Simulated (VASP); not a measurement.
# Mg2TeS (R3m) in VASP: single point with r2SCAN

Aim: the single point of Mg2TeS with r2SCAN.

Everything below comes from runs of VASP 6.6.1. Logs are shortened: lines on timing, memory, paths and dates and some standing lists are left out, and cuts for length are marked.

## (1) The cell of the first run

It takes space group R3m (No. 160, trigonal). Conventional cell: a = 4.305 Å, b = 4.305 Å, c = 21.216 Å, α = 90.00°, β = 90.00°, γ = 120.00°. Mg (site symmetry 3m) has 3 S at 2.57 Å and 1 Te at 2.81 Å within 3.4 Å. Within 3.2 Å of Mg (site symmetry 3m) lie 1 S at 2.46 Å and 3 Te at 2.73 Å. Within 3.6 Å of Te (site symmetry 3m) lie 4 Mg at 2.73 to 2.81 Å. S (site symmetry 3m) has 4 Mg at 2.46 to 2.57 Å within 3.2 Å.

## (2) Single point, r2SCAN

File POSCAR:

```
Mg2TeS
1.0
    2.1524286795      1.2427052380      7.0720334777
   -2.1524286795      1.2427052380      7.0720334777
    0.0000000000     -2.4854104761      7.0720334777
Mg Te S
2 1 1
Direct
    0.9907688006      0.9907688006      0.9907688006
    0.5100625736      0.5100625736      0.5100625736
    0.1230972607      0.1230972607      0.1230972607
    0.6260683977      0.6260683977      0.6260683977
```

File INCAR.step1:

```
SYSTEM = Mg2TeS
PREC = Accurate
ENCUT = 660
ISMEAR = -1
SIGMA = 0.1
LREAL = .FALSE.
LASPH = .TRUE.
NELM = 120
NBANDS = 16
GGA = PE
ALGO = Normal
EDIFF = 1E-5
LWAVE = .TRUE.
LCHARG = .FALSE.
GGA_COMPAT = .FALSE.
```

File INCAR.step2:

```
SYSTEM = Mg2TeS
PREC = Accurate
ENCUT = 660
EDIFF = 1E-6
ISMEAR = -1
SIGMA = 0.1
LREAL = .FALSE.
LASPH = .TRUE.
NELM = 120
ALGO = Normal
ISIF = 2
LWAVE = .FALSE.
LCHARG = .FALSE.
METAGGA = R2SCAN
LMIXTAU = .TRUE.
NBANDS = 16
ISTART = 1
GGA_COMPAT = .FALSE.
```

File KPOINTS:

```
regular mesh
0
G
  4 4 4
  0 0 0
```

Potentials or basis: VASP PAW PBE potentials, release 64 (Mg, Te, S).

Run with:

```sh
> cat potpaw_PBE.64/Mg/POTCAR potpaw_PBE.64/Te/POTCAR potpaw_PBE.64/S/POTCAR > POTCAR
> cp INCAR.step1 INCAR
> mpirun -np 1 vasp_std > vasp.out
> cp INCAR.step2 INCAR
> mpirun -np 1 vasp_std > vasp.out
```

OUTCAR:

```text
SYSTEM = Mg2TeS
   PREC = Accurate
   ENCUT = 660
   EDIFF = 1E-6
   ISMEAR = -1
   LREAL = .FALSE.
   LASPH = .TRUE.
   NELM = 120
   ISIF = 2
   METAGGA = R2SCAN
   ISTART = 1

 ion  position               nearest neighbor table
   1  0.991  0.991  0.991-   4 2.57   4 2.57   4 2.57   3 2.81
   2  0.510  0.510  0.510-   4 2.46   3 2.73   3 2.73   3 2.73
   3  0.123  0.123  0.123-   2 2.73   2 2.73   2 2.73   1 2.81
   4  0.626  0.626  0.626-   2 2.46   1 2.57   1 2.57   1 2.57

  LATTYP: Found a trigonal (rhomboedric) cell.
 ALAT       =     7.4960605013
 COS(alpha) =     0.8350997289

  Lattice vectors:

 A1 = (   2.1524286795,   1.2427052380,   7.0720334777)
 A2 = (  -2.1524286795,   1.2427052380,   7.0720334777)
 A3 = (   0.0000000000,  -2.4854104761,   7.0720334777)

Analysis of symmetry for initial positions (statically):
=====================================================================
 Subroutine PRICEL returns:
 Original cell was already a primitive cell.

 Routine SETGRP: Setting up the symmetry group for a
 trigonal (rhombohedral) supercell.

 Subroutine GETGRP returns: Found  6 space group operations
 (whereof  6 operations were pure point group operations)
 out of a pool of 12 trial point group operations.

The static configuration has the point symmetry C_3v.

Analysis of symmetry for dynamics (positions and initial velocities):
=====================================================================
 Subroutine PRICEL returns:
 Original cell was already a primitive cell.

 Routine SETGRP: Setting up the symmetry group for a
 trigonal (rhombohedral) supercell.

 Subroutine GETGRP returns: Found  6 space group operations
 (whereof  6 operations were pure point group operations)
 out of a pool of 12 trial point group operations.

The dynamic configuration has the point symmetry C_3v.

 Subroutine INISYM returns: Found  6 space group operations
 (whereof  6 operations are pure point group operations),
 and found     1 'primitive' translations

----------------------------------------------------------------------------------------

                                     Primitive cell

  volume of cell :     113.4991

  direct lattice vectors                    reciprocal lattice vectors
     2.152428679  1.242705238  7.072033478     0.232295734  0.134116009  0.047134015
    -2.152428679  1.242705238  7.072033478    -0.232295734  0.134116009  0.047134015
     0.000000000 -2.485410476  7.072033478     0.000000000 -0.268232018  0.047134015

  length of vectors
     7.496060501  7.496060501  7.496060482     0.272341747  0.272341747  0.272341753

  position of ions in fractional coordinates (direct lattice)
     0.990768801  0.990768801  0.990768801
     0.510062574  0.510062574  0.510062574
     0.123097261  0.123097261  0.123097261
     0.626068398  0.626068398  0.626068398

  ion indices of the primitive-cell ions
   primitive index   ion index
                 1           1
                 2           2
                 3           3
                 4           4

----------------------------------------------------------------------------------------

 KPOINTS: regular mesh

Automatic generation of k-mesh.
 Grid dimensions read from file:
 generate k-points for:    4    4    4

 Generating k-lattice:

  Cartesian coordinates                     Fractional coordinates (reciprocal lattice)
     0.058073934  0.033529002  0.011783504     0.250000000  0.000000000  0.000000000
    -0.058073934  0.033529002  0.011783504     0.000000000  0.250000000  0.000000000
     0.000000000 -0.067058004  0.011783504     0.000000000  0.000000000  0.250000000

  Length of vectors
     0.068085437  0.068085437  0.068085438

  Shift w.r.t. Gamma in fractional coordinates (k-lattice)
     0.000000000  0.000000000  0.000000000

 Subroutine IBZKPT returns following result:
 ===========================================

 Found     13 irreducible k-points:

 Following reciprocal coordinates:
            Coordinates               Weight
  0.000000  0.000000  0.000000      1.000000
  0.250000  0.000000 -0.000000      6.000000
  0.500000  0.000000 -0.000000      3.000000
  0.250000  0.250000  0.000000      6.000000
  0.500000  0.250000 -0.000000     12.000000
 -0.250000  0.250000  0.000000      6.000000
  0.500000  0.500000  0.000000      3.000000
  0.250000  0.250000  0.250000      2.000000
  0.500000  0.250000  0.250000      6.000000
 -0.250000  0.250000  0.250000      6.000000
  0.500000  0.500000  0.250000      6.000000
 -0.250000  0.500000  0.250000      6.000000
  0.500000  0.500000  0.500000      1.000000
   k-points           NKPTS =     13   k-points in BZ     NKDIM =     13   number of bands    NBANDS=     16
   number of dos      NEDOS =    301   number of ions     NIONS =      4
   total plane-waves  NPLWV = 262144
   dimension x,y,z NGX =    64 NGY =   64 NGZ =   64
   dimension x,y,z NGXF=   128 NGYF=  128 NGZF=  128
   ions per type =               2   1   1
   NGX,Y,Z   is equivalent  to a cutoff of  14.19, 14.19, 14.19 a.u.
   NGXF,Y,Z  is equivalent  to a cutoff of  28.39, 28.39, 28.39 a.u.
 SYSTEM =  Mg2TeS
   PREC   = accura    normal or accurate (medium, high low for compatibility)
   ISTART =      1    job   : 0-new  1-cont  2-samecut
   ICHARG =      0    charge: 1-file 2-atom 10-const
   ISPIN  =      1    spin polarized calculation?
   LNONCOLLINEAR =      F non collinear calculations
   LSORBIT =      F    spin-orbit coupling
   LASPH  =      T    aspherical Exc in radial PAW
   ENCUT  =  660.0 eV  48.51 Ry    6.96 a.u.  15.70 15.70 15.70*2*pi/ulx,y,z
   NELM   =    120;   NELMIN=  2; NELMDL=  0     # of ELM steps
   EDIFF  = 0.1E-05   stopping-criterion for ELM
   LREAL  =      F    real-space projection
   EDIFFG = 0.1E-04   stopping-criterion for IOM
   NSW    =      0    number of steps for IOM
   IBRION =     -1    ionic relax: 0-MD 1-quasi-New 2-CG
   NFREE  =      0    steps in history (QN), initial steepest desc. (CG)
   ISIF   =      2    stress and relaxation
   ISYM   =      2    0-nonsym 1-usesym 2-fastsym
   POTIM  = 0.5000    time-step for ionic-motion
   TEBEG  =    0.0;   TEEND  =   0.0 temperature during run
   PSTRESS=    0.0 pullay stress
   NELECT =      16.0000    total number of electrons
   NUPDOWN=      -1.0000    fix difference up-down
   EMIN   =  10.00;   EMAX   =-10.00  energy-range for DOS
   EFERMI =   0.00;   METHOD = LEGACY
   ISMEAR =    -1;   SIGMA  =   0.10  broadening in eV -4-tet -1-fermi 0-gaus
   EFERMI_NEDOS =   21; number of points for ismear=-14 and -15
   IALGO  =     38    algorithm
   IMIX   =      4    mixing-type and parameters
     AMIX     =   0.40;   BMIX     =  1.00
     AMIX_MAG =   1.60;   BMIX_MAG =  1.00
  volume/ion in A,a.u.               =      28.37       191.48
  Fermi-wavevector in a.u.,A,eV,Ry     =   0.852022  1.610088  9.877027  0.725941
  Thomas-Fermi vector in A             =   1.968245
   LORBIT       =      0    0 simple, 1 ext, 2 COOP (PROOUT), +10 PAW based schemes
   METAGGA = R2SCAN    functional components
   LHFCALC =     F    Hartree Fock is set to
   AEXX    =    0.0000 exact exchange contribution
   IVDW    =     0    specifies the selected vdW correction
   LEPSILON=     F    determine dielectric tensor
   LRPA    =     F    only Hartree local field effects (RPA)
 non-spin polarized calculation
  energy-cutoff  :      660.00
  volume of cell :      113.50
 maximum number of plane-waves:      4388
 NGX is ok and might be reduce to    64
   NGX = 31   NGY = 31   NGZ = 31

 number of electron      16.0000000 magnetization

 Free energy of the ion-electron system (eV)
  ---------------------------------------------------
  ext. energy  EPLUGINS =         0.00000000
  ---------------------------------------------------
  free energy    TOTEN  =       -46.81456333 eV

  energy without entropy =      -46.81455616  energy(sigma->0) =      -46.81455974

 E-fermi :   3.2211     XC(G=0):  -8.4157

 val. band max:        2.1062152671   @ k =   0.0000   0.0000   0.0000
 cond. band min:       4.1421880795   @ k =   0.0000   0.0000   0.0000
 fundamental gap:      2.0359728124
 Fermi energy:         3.2210560980

 k-point     1 :       0.0000    0.0000    0.0000
  band No.  band energies     occupation
      1     -10.6101      2.00000
      2      -8.4976      2.00000
      3      -1.9864      2.00000
      4       0.1202      2.00000
      5       0.1202      2.00000
      6       1.1225      2.00000
[... 8 lines left out ...]
     15       8.4371      0.00000
     16       9.6911      0.00000

 k-point     2 :       0.2500    0.0000   -0.0000
  band No.  band energies     occupation
      1     -10.4552      2.00000
      2      -8.2362      2.00000
      3      -1.5497      2.00000
      4      -0.9562      2.00000
      5      -0.0944      2.00000
      6       0.1942      2.00000
[... 8 lines left out ...]
     15       9.6361      0.00000
     16       9.7391      0.00000

 k-point     3 :       0.5000    0.0000   -0.0000
  band No.  band energies     occupation
      1     -10.2885      2.00000
      2      -7.9256      2.00000
      3      -1.7957      2.00000
      4      -1.2210      2.00000
      5      -0.5412      2.00000
      6      -0.2846      2.00000
[... 8 lines left out ...]
     15       9.6711      0.00000
     16       9.9937      0.00000

 k-point     4 :       0.2500    0.2500    0.0000
  band No.  band energies     occupation
      1     -10.4530      2.00000
      2      -8.2411      2.00000
      3      -1.5701      2.00000
      4      -0.9788      2.00000
      5      -0.1187      2.00000
      6       0.1873      2.00000
[... 8 lines left out ...]
     15       9.8073      0.00000
     16       9.8221      0.00000
[... 115 lines left out ...]
 k-point    11 :       0.5000    0.5000    0.2500
  band No.  band energies     occupation
      1     -10.4420      2.00000
      2      -8.2725      2.00000
      3      -1.3537      2.00000
      4      -1.0183      2.00000
      5      -0.1183      2.00000
      6       0.3113      2.00000
[... 8 lines left out ...]
     15       9.9404      0.00000
     16       9.9412      0.00000

 k-point    12 :      -0.2500    0.5000    0.2500
  band No.  band energies     occupation
      1     -10.2884      2.00000
      2      -7.9264      2.00000
      3      -1.7693      2.00000
      4      -1.3275      2.00000
      5      -0.6983      2.00000
      6       0.1691      2.00000
[... 8 lines left out ...]
     15       9.9689      0.00000
     16       9.9763      0.00000

 k-point    13 :       0.5000    0.5000    0.5000
  band No.  band energies     occupation
      1     -10.5832      2.00000
      2      -8.5745      2.00000
      3      -0.9007      2.00000
      4      -0.5631      2.00000
      5       0.1294      2.00000
      6       0.1294      2.00000
[... 8 lines left out ...]
     15       8.8088      0.00000
     16       9.6015      0.00000

------------------------ aborting loop because EDIFF is reached ----------------------------------------

  FORCE on cell =-STRESS in cart. coord.  units (eV):
  Direction    XX          YY          ZZ          XY          YZ          ZX
  --------------------------------------------------------------------------------------
  -------------------------------------------------------------------------------------
  Total       -0.5981583     -0.5981582     -0.7118644      0.0000000      0.0000000      0.0000000
  in kB       -8.4437281     -8.4437276    -10.0488280      0.0000000      0.0000000      0.0000000
  external PRESSURE =      -8.9787612 kB  Pullay stress =       0.0000000 kB

 VOLUME and BASIS-vectors are now :
 -----------------------------------------------------------------------------
  energy-cutoff  :      660.00
  volume of cell :      113.50
      direct lattice vectors                 reciprocal lattice vectors
     2.152428679  1.242705238  7.072033478     0.232295734  0.134116009  0.047134015
    -2.152428679  1.242705238  7.072033478    -0.232295734  0.134116009  0.047134015
     0.000000000 -2.485410476  7.072033478     0.000000000 -0.268232018  0.047134015

 POSITION                                       TOTAL-FORCE (eV/Angst)
 -----------------------------------------------------------------------------------
      0.00000     -0.00000     21.02025         0.000000     -0.000000      0.018760
      0.00000     -0.00000     10.82154         0.000000     -0.000000      0.012355
      0.00000     -0.00000      2.61164         0.000000      0.000000     -0.004566
      0.00000     -0.00000     13.28273         0.000000      0.000000     -0.026550
 -----------------------------------------------------------------------------------
    total drift:                               -0.000000     -0.000001      0.003005

  FREE ENERGIE OF THE ION-ELECTRON SYSTEM (eV)
  ---------------------------------------------------
  free  energy   TOTEN  =       -46.8145633289 eV

  energy  without entropy=      -46.8145561580  energy(sigma->0) =      -46.81455974
```

Wall time 2.9 min (1 thread of Intel Xeon 6975P-C (Granite Rapids), shared host); peak memory 0.64 GiB.

What came out:

```yaml
Free_energy: -46.8146 eV
Pressure: -0.9 GPa
Largest_force: 0.027 eV/Å
Band_gap_on_the_k_mesh: 2.04 eV, direct
```

Forces in eV/Å, atoms in the order of the input:
```
Mg   0.000  0.000  0.019
Mg   0.000  0.000  0.012
Te   0.000  0.000 -0.005
S    0.000  0.000 -0.027
```

Levels at points of the mesh, in eV from the valence-band top:
```tsv
k point	band 6	band 7	band 8	band 9	band 10	band 11
(0.00, 0.00, 0.00)	-0.98	0.00	0.00	2.04	4.39	6.08
(0.50, 0.00, 0.00)	-2.39	-1.94	-0.85	3.66	4.22	5.16
(0.50, 0.50, 0.00)	-2.12	-1.17	-0.73	2.70	3.73	4.16
(0.50, 0.50, 0.50)	-1.98	-0.04	-0.04	3.21	4.64	5.50
```

Caveat: the k points lie up to 0.43 Å⁻¹ apart; the PAW data sets were made with another functional, which shifts forces and pressure a little; spin-orbit coupling is left out, which moves the levels of the heavy elements. r2SCAN opens gaps a little over a GGA but as a rule still falls short of measured ones.
